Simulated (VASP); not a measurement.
# YS (Fm-3m) in VASP: single point with PBEsol

Aim: the single point of YS with PBEsol.

Program: VASP 6.6.1. These are calculated values, not measurements. Logs are shortened: lines on timing, memory, paths and dates and some standing lists are left out, and cuts for length are marked.

### 1 The cell of the first run

The structure is cubic, space group Fm-3m (No. 225). Conventional cell: a = 5.487 Å, b = 5.487 Å, c = 5.487 Å, α = 90.00°, β = 90.00°, γ = 90.00°. Y (site symmetry m-3m) has 6 S at 2.74 Å within 3.6 Å. Within 3.6 Å of S (site symmetry m-3m) lie 6 Y at 2.74 Å.

### 2 Single point, PBEsol

INCAR reads:

```
ALGO     = Normal         # electronic algorithm
EDIFF    = 1E-6           # SCF threshold, eV
ENCUT    = 520            # plane-wave cutoff, eV
GGA      = PS             # functional
ISIF     = 2              # what is computed and relaxed
ISMEAR   = 0              # smearing method
LASPH    = T              # aspherical terms in the spheres
LCHARG   = F              # write CHGCAR
LREAL    = F              # projectors in reciprocal space
LWAVE    = F              # write WAVECAR
NBANDS   = 16             # bands
NELM     = 100            # most SCF steps
PREC     = Accurate       # precision mode
SIGMA    = 0.15           # smearing width, eV
```

KPOINTS reads:

```
k-points
0
Gamma
  16 16 16
```

POSCAR reads:

```
YS
1.0
    0.0000000000      2.7436500000      2.7436500000
    2.7436500000      0.0000000000      2.7436500000
    2.7436500000      2.7436500000      0.0000000000
Y S
1 1
Direct
    0.5000000000      0.5000000000      0.5000000000
    0.0000000000      0.0000000000      0.0000000000
```

Potentials or basis: VASP PAW PBE potentials, release 64 (Y_sv, S).

On the command line:

```bash
cat potpaw_PBE.64/Y_sv/POTCAR potpaw_PBE.64/S/POTCAR > POTCAR
mpirun -np 1 vasp_std > vasp.out
```

OUTCAR:

```text
EDIFF = 1E-6
   ENCUT = 520
   GGA = PS
   ISIF = 2
   ISMEAR = 0
   LASPH = T
   LREAL = F
   NELM = 100
   PREC = Accurate

 ion  position               nearest neighbor table
   1  0.500  0.500  0.500-   2 2.74   2 2.74   2 2.74   2 2.74   2 2.74   2 2.74
   2  0.000  0.000  0.000-   1 2.74   1 2.74   1 2.74   1 2.74   1 2.74   1 2.74

  LATTYP: Found a face centered cubic cell.
 ALAT       =     5.4873000000

  Lattice vectors:

 A1 = (   0.0000000000,   2.7436500000,   2.7436500000)
 A2 = (   2.7436500000,   0.0000000000,   2.7436500000)
 A3 = (   2.7436500000,   2.7436500000,   0.0000000000)

Analysis of symmetry for initial positions (statically):
=====================================================================
 Subroutine PRICEL returns:
 Original cell was already a primitive cell.

 Routine SETGRP: Setting up the symmetry group for a
 face centered cubic supercell.

 Subroutine GETGRP returns: Found 48 space group operations
 (whereof 48 operations were pure point group operations)
 out of a pool of 48 trial point group operations.

The static configuration has the point symmetry O_h .

Analysis of symmetry for dynamics (positions and initial velocities):
=====================================================================
 Subroutine PRICEL returns:
 Original cell was already a primitive cell.

 Routine SETGRP: Setting up the symmetry group for a
 face centered cubic supercell.

 Subroutine GETGRP returns: Found 48 space group operations
 (whereof 48 operations were pure point group operations)
 out of a pool of 48 trial point group operations.

The dynamic configuration has the point symmetry O_h .

 Subroutine INISYM returns: Found 48 space group operations
 (whereof 48 operations are pure point group operations),
 and found     1 'primitive' translations

----------------------------------------------------------------------------------------

                                     Primitive cell

  volume of cell :      41.3063

  direct lattice vectors                    reciprocal lattice vectors
     0.000000000  2.743650000  2.743650000    -0.182238988  0.182238988  0.182238988
     2.743650000  0.000000000  2.743650000     0.182238988 -0.182238988  0.182238988
     2.743650000  2.743650000  0.000000000     0.182238988  0.182238988 -0.182238988

  length of vectors
     3.880107040  3.880107040  3.880107040     0.315647187  0.315647187  0.315647187

  position of ions in fractional coordinates (direct lattice)
     0.500000000  0.500000000  0.500000000
     0.000000000  0.000000000  0.000000000

  ion indices of the primitive-cell ions
   primitive index   ion index
                 1           1
                 2           2

----------------------------------------------------------------------------------------

 KPOINTS: k-points

Automatic generation of k-mesh.
 Grid dimensions read from file:
 generate k-points for:   16   16   16

 Generating k-lattice:

  Cartesian coordinates                     Fractional coordinates (reciprocal lattice)
    -0.011389937  0.011389937  0.011389937     0.062500000  0.000000000  0.000000000
     0.011389937 -0.011389937  0.011389937     0.000000000  0.062500000  0.000000000
     0.011389937  0.011389937 -0.011389937     0.000000000  0.000000000  0.062500000

  Length of vectors
     0.019727949  0.019727949  0.019727949

  Shift w.r.t. Gamma in fractional coordinates (k-lattice)
     0.000000000  0.000000000  0.000000000

 Subroutine IBZKPT returns following result:
 ===========================================

 Found    145 irreducible k-points:

 Following reciprocal coordinates:
            Coordinates               Weight
  0.000000  0.000000  0.000000      1.000000
  0.062500  0.000000  0.000000      8.000000
  0.125000  0.000000  0.000000      8.000000
  0.187500  0.000000  0.000000      8.000000
  0.250000  0.000000  0.000000      8.000000
  0.312500  0.000000  0.000000      8.000000
[... 16 lines left out ...]
 -0.125000  0.062500  0.000000     24.000000
 -0.062500  0.062500  0.000000     12.000000
 [... further k-points ...]
   k-points           NKPTS =    145   k-points in BZ     NKDIM =    145   number of bands    NBANDS=     16
   number of dos      NEDOS =    301   number of ions     NIONS =      2
   total plane-waves  NPLWV =  27000
   dimension x,y,z NGX =    30 NGY =   30 NGZ =   30
   dimension x,y,z NGXF=    60 NGYF=   60 NGZF=   60
   ions per type =               1   1
   NGX,Y,Z   is equivalent  to a cutoff of  12.85, 12.85, 12.85 a.u.
   NGXF,Y,Z  is equivalent  to a cutoff of  25.71, 25.71, 25.71 a.u.
 SYSTEM =  unknown system
   PREC   = accura    normal or accurate (medium, high low for compatibility)
   ISTART =      0    job   : 0-new  1-cont  2-samecut
   ICHARG =      2    charge: 1-file 2-atom 10-const
   ISPIN  =      1    spin polarized calculation?
   LNONCOLLINEAR =      F non collinear calculations
   LSORBIT =      F    spin-orbit coupling
   LASPH  =      T    aspherical Exc in radial PAW
   ENCUT  =  520.0 eV  38.22 Ry    6.18 a.u.   7.21  7.21  7.21*2*pi/ulx,y,z
   NELM   =    100;   NELMIN=  2; NELMDL= -5     # of ELM steps
   EDIFF  = 0.1E-05   stopping-criterion for ELM
   LREAL  =      F    real-space projection
[... 7 lines left out ...]
   TEBEG  =    0.0;   TEEND  =   0.0 temperature during run
   PSTRESS=    0.0 pullay stress
   NELECT =      17.0000    total number of electrons
   NUPDOWN=      -1.0000    fix difference up-down
   EMIN   =  10.00;   EMAX   =-10.00  energy-range for DOS
   EFERMI =   0.00;   METHOD = LEGACY
   ISMEAR =     0;   SIGMA  =   0.15  broadening in eV -4-tet -1-fermi 0-gaus
   EFERMI_NEDOS =   21; number of points for ismear=-14 and -15
   IALGO  =     38    algorithm
   IMIX   =      4    mixing-type and parameters
     AMIX     =   0.40;   BMIX     =  1.00
     AMIX_MAG =   1.60;   BMIX_MAG =  1.00
  volume/ion in A,a.u.               =      20.65       139.37
  Fermi-wavevector in a.u.,A,eV,Ry     =   1.217734  2.301184 20.175754  1.482876
  Thomas-Fermi vector in A             =   2.353044
   LORBIT       =      0    0 simple, 1 ext, 2 COOP (PROOUT), +10 PAW based schemes
   GGA     = PS    functional components
   LHFCALC =     F    Hartree Fock is set to
   AEXX    =    0.0000 exact exchange contribution
   IVDW    =     0    specifies the selected vdW correction
   LEPSILON=     F    determine dielectric tensor
   LRPA    =     F    only Hartree local field effects (RPA)
 non-spin polarized calculation
 Gauss-broadening in eV      SIGMA  =   0.15
  energy-cutoff  :      520.00
  volume of cell :       41.31
 maximum number of plane-waves:      1139
 NGX is ok and might be reduce to    30
   NGX = 15   NGY = 15   NGZ = 15

 number of electron      16.9999999 magnetization

 Free energy of the ion-electron system (eV)
  ---------------------------------------------------
  ext. energy  EPLUGINS =         0.00000000
  ---------------------------------------------------
  free energy    TOTEN  =       -15.47725797 eV

  energy without entropy =      -15.46788731  energy(sigma->0) =      -15.47257264

 E-fermi :   6.7440     XC(G=0): -10.6849

 val. band max:        6.7305682050   @ k =   0.3750   0.1250   0.0000
 cond. band min:       6.7634901712   @ k =   0.0625   0.0625   0.0000
 fundamental gap:      0.0329219662
 Fermi energy:         6.7440336805

 k-point     1 :       0.0000    0.0000    0.0000
  band No.  band energies     occupation
      1     -36.5179      2.00000
      2     -16.4762      2.00000
      3     -16.4762      2.00000
      4     -16.4762      2.00000
      5      -8.3569      2.00000
      6       3.3469      2.00000
[... 8 lines left out ...]
     15      13.4989      0.00000
     16      19.3642      0.00000

 k-point     2 :       0.0625    0.0000    0.0000
  band No.  band energies     occupation
      1     -36.5167      2.00000
      2     -16.4947      2.00000
      3     -16.4775      2.00000
      4     -16.4775      2.00000
      5      -8.3110      2.00000
      6       3.1054      2.00000
[... 8 lines left out ...]
     15      13.6875      0.00000
     16      18.9373      0.00000

 k-point     3 :       0.1250    0.0000    0.0000
  band No.  band energies     occupation
      1     -36.5135      2.00000
      2     -16.5466      2.00000
      3     -16.4811      2.00000
      4     -16.4811      2.00000
      5      -8.1791      2.00000
      6       2.5263      2.00000
[... 8 lines left out ...]
     15      14.2044      0.00000
     16      18.0213      0.00000

 k-point     4 :       0.1875    0.0000    0.0000
  band No.  band energies     occupation
      1     -36.5086      2.00000
      2     -16.6225      2.00000
      3     -16.4865      2.00000
      4     -16.4865      2.00000
      5      -7.9776      2.00000
      6       1.8256      2.00000
[... 8 lines left out ...]
     15      14.8289      0.00000
     16      17.2074      0.00000

 k-point     5 :       0.2500    0.0000    0.0000
  band No.  band energies     occupation
      1     -36.5029      2.00000
      2     -16.7094      2.00000
      3     -16.4929      2.00000
      4     -16.4929      2.00000
      5      -7.7323      2.00000
      6       1.1308      2.00000
[... 8 lines left out ...]
     15      14.9383      0.00000
     16      16.4494      0.00000

 k-point     6 :       0.3125    0.0000    0.0000
  band No.  band energies     occupation
      1     -36.4971      2.00000
      2     -16.7935      2.00000
      3     -16.4993      2.00000
      4     -16.4993      2.00000
      5      -7.4758      2.00000
      6       0.5138      2.00000
[... 8 lines left out ...]
     15      14.7511      0.00000
     16      15.3222      0.00000

 k-point     7 :       0.3750    0.0000    0.0000
  band No.  band energies     occupation
      1     -36.4922      2.00000
      2     -16.8630      2.00000
      3     -16.5046      2.00000
      4     -16.5046      2.00000
      5      -7.2469      2.00000
      6       0.0257      2.00000
[... 8 lines left out ...]
     15      14.2834      0.00000
     16      14.2834      0.00000

 k-point     8 :       0.4375    0.0000    0.0000
  band No.  band energies     occupation
      1     -36.4890      2.00000
      2     -16.9084      2.00000
      3     -16.5082      2.00000
      4     -16.5082      2.00000
      5      -7.0864      2.00000
      6      -0.2899      2.00000
[... 8 lines left out ...]
     15      13.4704      0.00000
     16      13.4704      0.00000

 k-point     9 :       0.5000    0.0000    0.0000
  band No.  band energies     occupation
      1     -36.4878      2.00000
      2     -16.9242      2.00000
      3     -16.5095      2.00000
      4     -16.5095      2.00000
      5      -7.0283      2.00000
      6      -0.3995      2.00000
[... 8 lines left out ...]
     15      13.1203      0.00000
     16      13.1203      0.00000
[... 172 lines left out ...]
 k-point    19 :      -0.3750    0.0625    0.0000
  band No.  band energies     occupation
      1     -36.4904      2.00000
      2     -16.8751      2.00000
      3     -16.5208      2.00000
      4     -16.5038      2.00000
      5      -7.1945      2.00000
      6      -0.0650      2.00000
[... 8 lines left out ...]
     15      13.9899      0.00000
     16      14.0468      0.00000

 k-point    20 :      -0.3125    0.0625    0.0000
  band No.  band energies     occupation
      1     -36.4947      2.00000
      2     -16.8151      2.00000
      3     -16.5175      2.00000
      4     -16.4968      2.00000
      5      -7.3935      2.00000
      6       0.3376      2.00000
[... 8 lines left out ...]
     15      14.6586      0.00000
     16      14.9287      0.00000

 k-point    21 :      -0.2500    0.0625    0.0000
  band No.  band energies     occupation
      1     -36.5002      2.00000
      2     -16.7378      2.00000
      3     -16.5117      2.00000
      4     -16.4895      2.00000
      5      -7.6331      2.00000
      6       0.8722      2.00000
[... 8 lines left out ...]
     15      14.8459      0.00000
     16      15.6357      0.00000

 k-point    22 :      -0.1875    0.0625    0.0000
  band No.  band energies     occupation
      1     -36.5059      2.00000
      2     -16.6541      2.00000
      3     -16.5040      2.00000
      4     -16.4831      2.00000
      5      -7.8752      2.00000
      6       1.4903      2.00000
[... 8 lines left out ...]
     15      15.0444      0.00000
     16      16.3136      0.00000

 k-point    23 :      -0.1250    0.0625    0.0000
  band No.  band energies     occupation
      1     -36.5111      2.00000
      2     -16.5771      2.00000
      3     -16.4953      2.00000
      4     -16.4786      2.00000
      5      -8.0859      2.00000
      6       2.1326      2.00000
[... 8 lines left out ...]
     15      14.5566      0.00000
     16      17.2210      0.00000

 k-point    24 :      -0.0625    0.0625    0.0000
  band No.  band energies     occupation
      1     -36.5149      2.00000
      2     -16.5206      2.00000
      3     -16.4860      2.00000
      4     -16.4766      2.00000
      5      -8.2376      2.00000
      6       2.7182      2.00000
[... 8 lines left out ...]
     15      13.9856      0.00000
     16      18.2628      0.00000

 [... further k-points ...]
[... 5 lines left out ...]
  --------------------------------------------------------------------------------------
  -------------------------------------------------------------------------------------
  Total       -0.3994046     -0.3994046     -0.3994046      0.0000000      0.0000000      0.0000000
  in kB      -15.4920024    -15.4920024    -15.4920024      0.0000000      0.0000000      0.0000000
  external PRESSURE =     -15.4920024 kB  Pullay stress =       0.0000000 kB

 VOLUME and BASIS-vectors are now :
 -----------------------------------------------------------------------------
  energy-cutoff  :      520.00
  volume of cell :       41.31
      direct lattice vectors                 reciprocal lattice vectors
     0.000000000  2.743650000  2.743650000    -0.182238988  0.182238988  0.182238988
     2.743650000  0.000000000  2.743650000     0.182238988 -0.182238988  0.182238988
     2.743650000  2.743650000  0.000000000     0.182238988  0.182238988 -0.182238988

 POSITION                                       TOTAL-FORCE (eV/Angst)
 -----------------------------------------------------------------------------------
      2.74365      2.74365      2.74365         0.000000      0.000000      0.000000
      0.00000      0.00000      0.00000        -0.000000     -0.000000     -0.000000
 -----------------------------------------------------------------------------------
    total drift:                                0.000000     -0.000000      0.000000

  FREE ENERGIE OF THE ION-ELECTRON SYSTEM (eV)
  ---------------------------------------------------
  free  energy   TOTEN  =       -15.4772579711 eV

  energy  without entropy=      -15.4678873089  energy(sigma->0) =      -15.47257264
```

Run time: 1.9 min. Hardware: 1 thread of Intel Xeon Platinum 8259CL at 2.50GHz (Skylake/Cascade Lake), shared host; peak memory 0.26 GiB.

What came out:

```
Free energy            : -15.4773 eV
Pressure               : -1.5 GPa
Band gap on the k mesh : zero (an odd number of electrons rules out a gap without spin polarisation)
```

Caveat: the PAW data sets were made with another functional, which shifts forces and pressure a little; an odd number of electrons without spin polarisation forces a metal; a magnetic or distorted state may lie lower.

The gap in the log of VASP goes by the Fermi energy; the results here count the filled bands.